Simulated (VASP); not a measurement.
Set up this calculation in VASP 6.6.1, as the native input.

| Item | Value |
| --- | --- |
| Task | relaxation of cell and atoms |
| Functional | PBEsol |
| Potentials or basis | VASP PAW PBE potentials, release 64 (Cs_sv, Mg) |
| Cutoff | 600 eV |
| k mesh | 5 × 5 × 3 |
| Occupations | fermi-dirac, width 0.05 eV |
| Spin | no spin polarisation |
| Further INCAR settings | ALGO = Normal; EDIFF = 1e-07; IBRION = 2; EDIFFG = -0.02; NSW = 60; ISIF = 3 |

The structure of CsMg3 lies in POSCAR:

```
CsMg3
1.0
    3.7526040000      0.0000000000      0.0000000000
    0.0000000000      4.9007570000      0.0000000000
    0.0000000000      0.0000000000      8.4345170000
Cs Mg
1 3
Direct
    0.5000000000      0.0000000000      0.1375930000
    0.5000000000      0.5000000000      0.7490380000
    0.0000000000      0.5000000000      0.4491800000
    0.0000000000      0.0000000000      0.6641890000
```

The cell comes from a database or a generator and needn't be the stable form of this composition.

These files were run (other wordings do the same):

INCAR

```
SYSTEM = CsMg3
PREC = Accurate
ENCUT = 600
EDIFF = 1E-7
ISMEAR = -1
SIGMA = 0.05
LREAL = .False.
LASPH = .True.
NELM = 60
ALGO = Normal
ISIF = 3
LWAVE = .False.
LCHARG = .False.
GGA = PS
IBRION = 2
NSW = 60
EDIFFG = -0.02
```

KPOINTS

```
Automatic mesh
0
Gamma
  5 5 3
  0 0 0
```

Potentials or basis: VASP PAW PBE potentials, release 64 (Cs_sv, Mg).

The run is started by

```bash
$ cat potpaw_PBE.64/Cs_sv/POTCAR potpaw_PBE.64/Mg/POTCAR > POTCAR
$ mpirun -np 1 vasp_std > vasp.out
```

Results of the run:

The relaxed volume is 35.96 Å³/atom and the relaxed cell is a = 3.572 Å, b = 5.085 Å, c = 7.919 Å, α = 90.00°, β = 90.00°, γ = 90.00°. The space group after relaxing (to 0.05 Å) is Pmm2 (No. 25). The energy gained by relaxing is 16.5 meV/atom and the ionic steps are 17. The pressure after relaxing is 0.0 GPa and the largest force after relaxing is 0.007 eV/Å. The band gap on the k mesh is none (metal or under the smearing width).

Caveat: the PAW data sets were made with another functional, which shifts forces and pressure a little.

Wall time 3 min on 1 thread of Intel(R) Xeon(R) 6975P-C (Granite Rapids), on a shared host, peak memory 0.3 GiB.
